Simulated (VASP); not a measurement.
# Gap of SnS2 (Berndtite-2T), level by level, part 5 of 8

How does the gap of SnS2 (Berndtite-2T) depend on the functional? LASPH is on for some levels and off for others; the table marks which. The start is a cell from a database of measured crystal structures.

VASP 6.6.1, plane waves and PAW; the level of theory is named at each step.

Still holding for the runs below: Spin-orbit coupling is off here; with elements this heavy it splits and shifts levels by tenths of an eV or more.

So far, least gap on mesh and path (eV): step 2 (bands, level LDA, k 4×4×3) 1.25; step 5 (bands, level TB-mBJ, k 4×4×3) 2.24; step 6 (bands, level BLYP, k 4×4×3) 1.42; step 8 (bands, level HSE06, k 4×4×3) 2.33; step 9 (bands, level B3LYP, k 4×4×3) 2.68.

The database entry behind the starting cell differs from later determinations by our own check (c about 0.5 % short), so it need not match the best structure at ambient conditions.

## (10) Bands with HSEsol, k 4×4×3

This step: HSEsol; plane waves and PAW (Sn_d, S) (VASP 6.6.1).

HSEsol is the screened hybrid built on PBEsol.

INCAR

```
SYSTEM = SnS2
PREC = Accurate
ENCUT = 400
EDIFF = 1E-06
NELM = 100
ISMEAR = 0
SIGMA = 0.02
LREAL = .FALSE.
ALGO = Normal
LHFCALC = .TRUE.
AEXX = 0.25
GGA = PS
HFSCREEN = 0.2
LASPH = .TRUE.
NBANDS = 19
PRECFOCK = Fast
LORBIT = 11
LWAVE = .FALSE.
LCHARG = .FALSE.
KPAR = 4
```

POSCAR

```
SnS2
1.0
    3.6390000000      0.0000000000      0.0000000000
   -1.8195000000      3.1514664444      0.0000000000
    0.0000000000      0.0000000000      5.8680000000
Sn S
1 2
Direct
    0.0000000000      0.0000000000      0.0000000000
    0.3333333333      0.6666666667      0.2500000000
    0.6666666667      0.3333333333      0.7500000000
```

KPOINTS

```
Automatic mesh
0
Gamma
4 4 3
0 0 0
```

KPOINTS_OPT

```
Line mode
6
Line-mode
Reciprocal
  0.00000000   0.00000000   0.00000000 GAMMA
  0.50000000   0.00000000   0.00000000 M

  0.50000000   0.00000000   0.00000000 M
  0.33333333   0.33333333   0.00000000 K

  0.33333333   0.33333333   0.00000000 K
  0.00000000   0.00000000   0.00000000 GAMMA

  0.00000000   0.00000000   0.00000000 GAMMA
  0.00000000   0.00000000   0.50000000 A

  0.00000000   0.00000000   0.50000000 A
  0.50000000   0.00000000   0.50000000 L

  0.50000000   0.00000000   0.50000000 L
  0.33333333   0.33333333   0.50000000 H

  0.33333333   0.33333333   0.50000000 H
  0.00000000   0.00000000   0.50000000 A

  0.50000000   0.00000000   0.50000000 L
  0.50000000   0.00000000   0.00000000 M

  0.33333333   0.33333333   0.00000000 K
  0.33333333   0.33333333   0.50000000 H
```

The projector-augmented-wave data sets are Sn_d and S (PBE family, release 64).

Started as:

```bash
$ mpirun -np 4 vasp_std
```

Numbers of over 12 decimals in the logs are rounded to 6 here.

Log:

```text
[banner, memory and clock lines left out]
running    4 mpi-ranks, on    1 nodes
[...]
[... a notice as in an earlier step ...]

 LDA part: xc-table for (Slater+PW92), standard interpolation
 found WAVECAR, reading the header
 POSCAR, INCAR and KPOINTS ok, starting setup
[...]
reading WAVECAR
 the WAVECAR file was read successfully
 initial charge from wavefunction
 entering main loop
       N       E                     dE             d eps       ncg     rms          rms(c)
DAV:   1    -0.168867038356E+02   -0.16887E+02   -0.43623E-01   359   0.422E+00    0.104E+00
DAV:   2    -0.168923667398E+02   -0.56629E-02   -0.27484E-02   388   0.106E+00    0.726E-01
DAV:   3    -0.168916300553E+02    0.73668E-03   -0.21024E-03   443   0.315E-01    0.424E-01
DAV:   4    -0.168913990088E+02    0.23105E-03   -0.37615E-04   411   0.130E-01    0.242E-01
DAV:   5    -0.168913326315E+02    0.66377E-04   -0.78448E-05   408   0.632E-02    0.142E-01
DAV:   6    -0.168913133577E+02    0.19274E-04   -0.19089E-05   416   0.310E-02    0.853E-02
[...]
DAV:   8    -0.168913065676E+02    0.14129E-05   -0.13760E-06   272   0.923E-03    0.316E-02
DAV:   9    -0.168913062024E+02    0.36516E-06   -0.61028E-07   210   0.627E-03
   1 F= -.16891306E+02 E0= -.16891306E+02  d E =-.380348E-15
 Start KPOINTS_OPT (optional k-point list driver)
k-point batch [1-9\54]
       N       E                     dE             ncg
DAV:   1     0.363860178819E+03   -0.42208E+04      348
DAV:   2    -0.157917863945E+04   -0.19430E+04      372
DAV:   3    -0.183713034147E+04   -0.25795E+03      399
DAV:   4    -0.185542909679E+04   -0.18299E+02      408
DAV:   5    -0.185587878278E+04   -0.44969E+00      499
DAV:   6    -0.185588542617E+04   -0.66434E-02      468
DAV:   7    -0.185588551867E+04   -0.92501E-04      513
DAV:   8    -0.185588551950E+04   -0.82906E-06      374
[...]
k-point batch [46-54\54]
       N       E                     dE             ncg
DAV:   1     0.123370910440E+03   -0.72768E+04      356
DAV:   2    -0.170264881081E+04   -0.18260E+04      375
DAV:   3    -0.191137534301E+04   -0.20873E+03      399
DAV:   4    -0.192031756954E+04   -0.89422E+01      443
DAV:   5    -0.192055921505E+04   -0.24165E+00      505
DAV:   6    -0.192056369591E+04   -0.44809E-02      500
DAV:   7    -0.192056375371E+04   -0.57798E-04      529
DAV:   8    -0.192056375418E+04   -0.46982E-06      401
```

Elapsed: 11 min, on 4 MPI ranks of AMD EPYC 7R43, shared host; peak memory 0.96 GiB.

From OUTCAR (step 10):

```text
 POSITION                                       TOTAL-FORCE (eV/Angst)
 -----------------------------------------------------------------------------------
      0.00000      0.00000      0.00000        -0.000000      0.000000      0.000000
     -0.00000      2.10098      1.46700         0.000000     -0.000000     -0.377332
      1.81950      1.05049      4.40100        -0.000000      0.000000      0.377332
 -----------------------------------------------------------------------------------
    total drift:                                0.000000      0.000002      0.000001

  FREE ENERGIE OF THE ION-ELECTRON SYSTEM (eV)
  ---------------------------------------------------
  free  energy   TOTEN  =       -16.8913062024 eV

  energy  without entropy=      -16.8913062024  energy(sigma->0) =      -16.89130620

[... 2 parts as in an earlier step ...]

[... 1 further part left out ...]
[key lines of the parts left out:]
E-fermi :   4.2090
```

Electronic bands along the path, in eV, zero at the valence-band top; v1 is the highest filled band, c1 the lowest empty one:

| point | v4 | v3 | v2 | v1 | c1 | c2 | c3 | c4 |
| --- | --- | --- | --- | --- | --- | --- | --- | --- |
| Γ | -0.70 | -0.36 | -0.36 | -0.02 | 2.87 | 4.54 | 6.51 | 6.51 |
| 0.40 of the way | -1.84 | -1.75 | -0.11 | -0.09 | 3.82 | 5.53 | 6.93 | 7.18 |
| M | -3.07 | -2.82 | -1.13 | -0.28 | 2.51 | 5.42 | 6.83 | 7.24 |
| 0.60 of the way | -3.66 | -3.05 | -1.49 | -1.24 | 2.98 | 7.32 | 7.37 | 8.04 |
| K | -3.93 | -3.55 | -1.57 | -1.57 | 2.88 | 8.21 | 8.21 | 8.95 |
| 0.40 of the way | -3.81 | -1.85 | -1.58 | -0.37 | 3.51 | 7.16 | 7.32 | 7.80 |
| Γ | -0.70 | -0.36 | -0.36 | -0.02 | 2.87 | 4.54 | 6.51 | 6.51 |
| 0.40 of the way | -0.74 | -0.74 | -0.30 | -0.30 | 3.40 | 4.57 | 6.40 | 6.40 |
| A | -0.79 | -0.79 | -0.21 | -0.21 | 4.12 | 4.62 | 6.21 | 6.21 |
| 0.60 of the way | -2.14 | -1.93 | -1.30 | -0.48 | 2.93 | 6.05 | 7.25 | 7.88 |
| L | -2.63 | -2.01 | -0.82 | -0.68 | 2.30 | 5.61 | 6.53 | 7.32 |
| 0.60 of the way | -4.05 | -3.13 | -0.56 | -0.39 | 3.56 | 6.27 | 6.78 | 7.74 |
| H | -4.53 | -3.96 | -0.38 | -0.38 | 4.09 | 6.37 | 6.37 | 8.28 |
| 0.40 of the way | -3.31 | -2.33 | -0.82 | -0.75 | 3.71 | 6.38 | 7.45 | 7.63 |
| A | -0.79 | -0.79 | -0.21 | -0.21 | 4.12 | 4.62 | 6.21 | 6.21 |
| jump to L | -2.63 | -2.01 | -0.82 | -0.68 | 2.30 | 5.61 | 6.53 | 7.32 |
| 0.40 of the way | -2.70 | -2.46 | -0.76 | -0.54 | 2.23 | 5.54 | 7.12 | 7.45 |
| M | -3.07 | -2.82 | -1.13 | -0.28 | 2.51 | 5.42 | 6.83 | 7.24 |
| jump to K | -3.93 | -3.55 | -1.57 | -1.57 | 2.88 | 8.21 | 8.21 | 8.94 |
| 0.40 of the way | -4.18 | -3.70 | -1.14 | -1.14 | 3.26 | 7.47 | 7.47 | 8.78 |
| H | -4.53 | -3.96 | -0.38 | -0.38 | 4.09 | 6.37 | 6.37 | 8.28 |

Of the projections kept (Sn, S), the largest for each band there; the rest of the weight can lie on other orbitals:

| point | v4 | v3 | v2 | v1 | c1 | c2 | c3 | c4 |
| --- | --- | --- | --- | --- | --- | --- | --- | --- |
| Γ | S 0.80 | S 0.90 | S 0.90 | S 0.92 | S 0.53 | Sn 0.67 | Sn 0.82 | Sn 0.82 |
| M | S 0.78 | S 0.67 | S 0.88 | S 0.90 | Sn 0.55 | Sn 0.64 | Sn 0.54 | Sn 0.70 |
| K | S 0.67 | S 0.62 | S 0.92 | S 0.92 | Sn 0.50 | S 0.60 | S 0.60 | S 0.64 |
| Γ | S 0.80 | S 0.90 | S 0.90 | S 0.92 | S 0.53 | Sn 0.67 | Sn 0.82 | Sn 0.82 |
| A | S 0.81 | S 0.81 | S 0.89 | S 0.89 | S 0.54 | Sn 0.69 | Sn 0.86 | Sn 0.86 |
| L | S 0.66 | S 0.76 | S 0.89 | S 0.91 | Sn 0.54 | S 0.60 | Sn 0.83 | Sn 0.80 |

The electronic bands as a text plot (rows in eV, shown from -7.8 to 6.2 only):

```
    5.9 | +  ++  +          ++    ++ +++++ ++       ++  +
    5.3 | +++  ++           ++      +     +           ++ ++++
    4.8 |+                    ++++++                    +
    4.2 |                 ++      +++         ++++    +++       +
    3.6 | +++           ++  ++  ++   ++      +    ++++         +
    3.0 |+   ++   ++++++      ++       +    +                ++
    2.4 |      +++                      ++++             ++++
    1.8 |
    1.2 |
    0.7 |
    0.1 |******           *****   ***                   *
   -0.5 |**  *****      **  *********************************  **
   -1.1 | *    ****** **  **        *  ****       ******   ** *
   -1.7 | ***      *******  **   *  ****            ****     *
   -2.3 |    **                   ***  *****      *********
   -2.8 |    *******  **  **         **   ***       **   ****
   -3.4 |  **  *  ****    **                *** ****         **
   -4.0 |    **     ******             *     * *****         ****
   -4.6 |      *****  **                      ****          *  **
   -5.2 |                         ***   ******        ******
   -5.8 |                       **   **             **
   -6.3 |******           ******       *
   -6.9 |      *        **                        **
   -7.5 |       ********                **********       ********
         Γ      M    K        Γ   A       L    H       A|L M|K  H
```

The gap is 2.23 eV, indirect. Against LDA that is +0.98 eV; this run took 14 times the core time, on fewer points of the path.

## (11) Bands with PBE0, k 4×4×3

This step: PBE0; plane waves and PAW (Sn_d, S) (VASP 6.6.1).

PBE0 keeps a quarter of exact exchange at all ranges; it tends to overshoot small gaps.

INCAR, as its differences from that of step 10:

```diff
@@ -11,4 +11,3 @@
 AEXX = 0.25
-GGA = PS
-HFSCREEN = 0.2
+GGA = PE
 LASPH = .TRUE.
@@ -16,2 +15,3 @@
 PRECFOCK = Fast
+HFRCUT = -1
 LORBIT = 11
```

POSCAR is that of step 10.

KPOINTS is that of step 10.

KPOINTS_OPT is that of step 10.

Started as:

```bash
$ mpirun -np 4 vasp_std
```

Log:

```text
[banner, memory and clock lines left out]
running    4 mpi-ranks, on    1 nodes
[...]
LDA part: xc-table for (Slater+PW92), standard interpolation
 found WAVECAR, reading the header
 POSCAR, INCAR and KPOINTS ok, starting setup
[...]
HFRCUT set to (new)   9.170207
 reading WAVECAR
 the WAVECAR file was read successfully
 initial charge from wavefunction
 entering main loop
       N       E                     dE             d eps       ncg     rms          rms(c)
DAV:   1    -0.176553015160E+02   -0.17655E+02   -0.50771E-01   379   0.583E+00    0.154E+00
DAV:   2    -0.176680298102E+02   -0.12728E-01   -0.46558E-02   374   0.131E+00    0.103E+00
DAV:   3    -0.176672231445E+02    0.80667E-03   -0.36546E-03   528   0.445E-01    0.656E-01
DAV:   4    -0.176669488964E+02    0.27425E-03   -0.59024E-04   413   0.169E-01    0.379E-01
DAV:   5    -0.176668577196E+02    0.91177E-04   -0.98770E-05   391   0.826E-02    0.215E-01
DAV:   6    -0.176668223402E+02    0.35379E-04   -0.32886E-05   400   0.492E-02    0.119E-01
[...]
DAV:   8    -0.176668095660E+02    0.29126E-05   -0.22838E-06   339   0.119E-02    0.411E-02
DAV:   9    -0.176668085873E+02    0.97872E-06   -0.54656E-07   198   0.704E-03
   1 F= -.17666809E+02 E0= -.17666809E+02  d E =-.602432E-16
 Start KPOINTS_OPT (optional k-point list driver)
k-point batch [1-9\54]
       N       E                     dE             ncg
DAV:   1     0.336364807936E+03   -0.42483E+04      351
DAV:   2    -0.165733352142E+04   -0.19937E+04      369
DAV:   3    -0.192133275630E+04   -0.26400E+03      399
DAV:   4    -0.193895115164E+04   -0.17618E+02      405
DAV:   5    -0.193936407537E+04   -0.41292E+00      491
DAV:   6    -0.193937052578E+04   -0.64504E-02      468
DAV:   7    -0.193937061421E+04   -0.88429E-04      521
DAV:   8    -0.193937061505E+04   -0.83550E-06      382
[...]
k-point batch [46-54\54]
       N       E                     dE             ncg
DAV:   1     0.905140791802E+02   -0.73096E+04      356
DAV:   2    -0.177894099048E+04   -0.18695E+04      359
DAV:   3    -0.199491906411E+04   -0.21598E+03      394
DAV:   4    -0.200432645697E+04   -0.94074E+01      443
DAV:   5    -0.200458032789E+04   -0.25387E+00      513
DAV:   6    -0.200458443572E+04   -0.41078E-02      484
DAV:   7    -0.200458449035E+04   -0.54628E-04      532
DAV:   8    -0.200458449084E+04   -0.49414E-06      393
```

It took 9.4 min on 4 MPI ranks; peak memory 0.61 GiB.

OUTCAR, selected parts (step 11):

```text
 POSITION                                       TOTAL-FORCE (eV/Angst)
 -----------------------------------------------------------------------------------
      0.00000      0.00000      0.00000        -0.000000     -0.000000     -0.000000
     -0.00000      2.10098      1.46700         0.000000     -0.000000     -0.307421
      1.81950      1.05049      4.40100        -0.000000      0.000000      0.307421
 -----------------------------------------------------------------------------------
    total drift:                               -0.000002     -0.000002      0.000001

  FREE ENERGIE OF THE ION-ELECTRON SYSTEM (eV)
  ---------------------------------------------------
  free  energy   TOTEN  =       -17.6668085873 eV

  energy  without entropy=      -17.6668085873  energy(sigma->0) =      -17.66680859

[... 2 parts as in an earlier step ...]

[... 1 further part left out ...]
[key lines of the parts left out:]
E-fermi :   3.9123
```

The electronic bands at the labelled points (eV, zero at the valence-band top; v1 is the highest filled band, c1 the lowest empty one):

| point | v4 | v3 | v2 | v1 | c1 | c2 | c3 | c4 |
| --- | --- | --- | --- | --- | --- | --- | --- | --- |
| Γ | -0.72 | -0.39 | -0.39 | -0.02 | 3.68 | 5.37 | 7.31 | 7.31 |
| 0.40 of the way | -1.82 | -1.77 | -0.12 | -0.11 | 4.60 | 6.34 | 7.71 | 7.96 |
| M | -3.08 | -2.83 | -1.11 | -0.30 | 3.29 | 6.24 | 7.64 | 8.02 |
| 0.60 of the way | -3.65 | -3.05 | -1.48 | -1.25 | 3.73 | 8.11 | 8.18 | 8.82 |
| K | -3.96 | -3.55 | -1.58 | -1.58 | 3.66 | 9.00 | 9.00 | 9.78 |
| 0.40 of the way | -3.82 | -1.83 | -1.55 | -0.38 | 4.27 | 7.95 | 8.11 | 8.59 |
| Γ | -0.72 | -0.39 | -0.39 | -0.02 | 3.68 | 5.37 | 7.31 | 7.31 |
| 0.40 of the way | -0.77 | -0.77 | -0.33 | -0.33 | 4.20 | 5.40 | 7.20 | 7.20 |
| A | -0.82 | -0.82 | -0.24 | -0.24 | 4.93 | 5.46 | 7.00 | 7.00 |
| 0.60 of the way | -2.16 | -1.94 | -1.31 | -0.51 | 3.72 | 6.87 | 8.05 | 8.67 |
| L | -2.65 | -2.01 | -0.81 | -0.69 | 3.08 | 6.43 | 7.34 | 8.11 |
| 0.60 of the way | -4.04 | -3.13 | -0.56 | -0.40 | 4.32 | 7.06 | 7.57 | 8.53 |
| H | -4.54 | -3.97 | -0.39 | -0.39 | 4.87 | 7.16 | 7.16 | 9.10 |
| 0.40 of the way | -3.31 | -2.32 | -0.80 | -0.74 | 4.46 | 7.17 | 8.24 | 8.41 |
| A | -0.82 | -0.82 | -0.24 | -0.24 | 4.93 | 5.46 | 7.00 | 7.00 |
| jump to L | -2.65 | -2.01 | -0.81 | -0.69 | 3.08 | 6.43 | 7.34 | 8.11 |
| 0.40 of the way | -2.72 | -2.47 | -0.75 | -0.55 | 3.02 | 6.36 | 7.93 | 8.24 |
| M | -3.08 | -2.83 | -1.11 | -0.30 | 3.29 | 6.24 | 7.64 | 8.02 |
| jump to K | -3.96 | -3.55 | -1.58 | -1.58 | 3.66 | 9.00 | 9.00 | 9.78 |
| 0.40 of the way | -4.20 | -3.70 | -1.15 | -1.15 | 4.04 | 8.27 | 8.27 | 9.60 |
| H | -4.54 | -3.97 | -0.39 | -0.39 | 4.87 | 7.16 | 7.16 | 9.10 |

Of the projections kept (Sn, S), the largest for each band there; the rest of the weight can lie on other orbitals:

| point | v4 | v3 | v2 | v1 | c1 | c2 | c3 | c4 |
| --- | --- | --- | --- | --- | --- | --- | --- | --- |
| Γ | S 0.80 | S 0.90 | S 0.90 | S 0.92 | S 0.52 | Sn 0.68 | Sn 0.83 | Sn 0.83 |
| M | S 0.78 | S 0.68 | S 0.89 | S 0.90 | Sn 0.56 | Sn 0.64 | Sn 0.55 | Sn 0.70 |
| K | S 0.67 | S 0.62 | S 0.92 | S 0.92 | Sn 0.51 | S 0.60 | S 0.60 | S 0.63 |
| Γ | S 0.80 | S 0.90 | S 0.90 | S 0.92 | S 0.52 | Sn 0.68 | Sn 0.83 | Sn 0.83 |
| A | S 0.81 | S 0.81 | S 0.89 | S 0.89 | S 0.53 | Sn 0.69 | Sn 0.86 | Sn 0.86 |
| L | S 0.66 | S 0.76 | S 0.90 | S 0.91 | Sn 0.55 | S 0.59 | Sn 0.82 | Sn 0.80 |

The electronic bands as a text plot (rows in eV, shown from -7.8 to 7.0 only):

```
    6.7 |    ++  +          ++    ++ ++++++++       ++  ++
    6.1 | +++  ++           ++      +                 ++  +++
    5.5 |+                    ++++++                    +
    4.8 |  ++             ++     ++++         ++++    +++       +
    4.2 | +  ++         ++  ++  +    ++      +    ++++        ++
    3.6 |+     + +++++++      ++       +    +                +
    3.0 |       +                       ++++             ++++
    2.4 |
    1.8 |
    1.1 |
    0.5 |
   -0.1 |********       ***************       *       ***  **
   -0.7 |**    * **   **  ***********  ********************    **
   -1.3 | *     ******  ******   *  ****              **   ****
   -1.9 | ***       * ****  **    **********        ******
   -2.5 |    ****     **                *** *     ****   ****
   -3.2 |  **  ******     **         **    * *  ******     **
   -3.8 |          *******                  ****             ****
   -4.4 |    ***  *** **               *      ******          ***
   -5.0 |       **                ***   ** **** **    *******
   -5.6 |                       **   **   *         **
   -6.2 |******           ******       *
   -6.9 |      *        **                        **
   -7.5 |       ********                **********       ********
         Γ      M    K        Γ   A       L    H       A|L M|K  H
```

The gap is 3.01 eV, indirect. Against LDA that is +1.77 eV; this run took 12 times the core time, on fewer points of the path.

[end of part 5 of 8]

[Lines on the potential files, build, host, timing and source positions are cut from VASP's logs without a mark.]

[Logs are printed without paths, hosts, clocks, repeated set-up lines and the standing remarks that a program may print on its own settings, such as how far it seeks lower states.]

[Hosts, paths, dates, database ids (printed as entryN), source tags and the programs' standing remarks are cut or masked in the printed files.]

[A measured line is paired with the nearest computed mode of its activity, which favours agreement.]

[In band tables of VASP the shares of atoms and orbitals are scaled to a sum of 1 inside the atoms' spheres.]
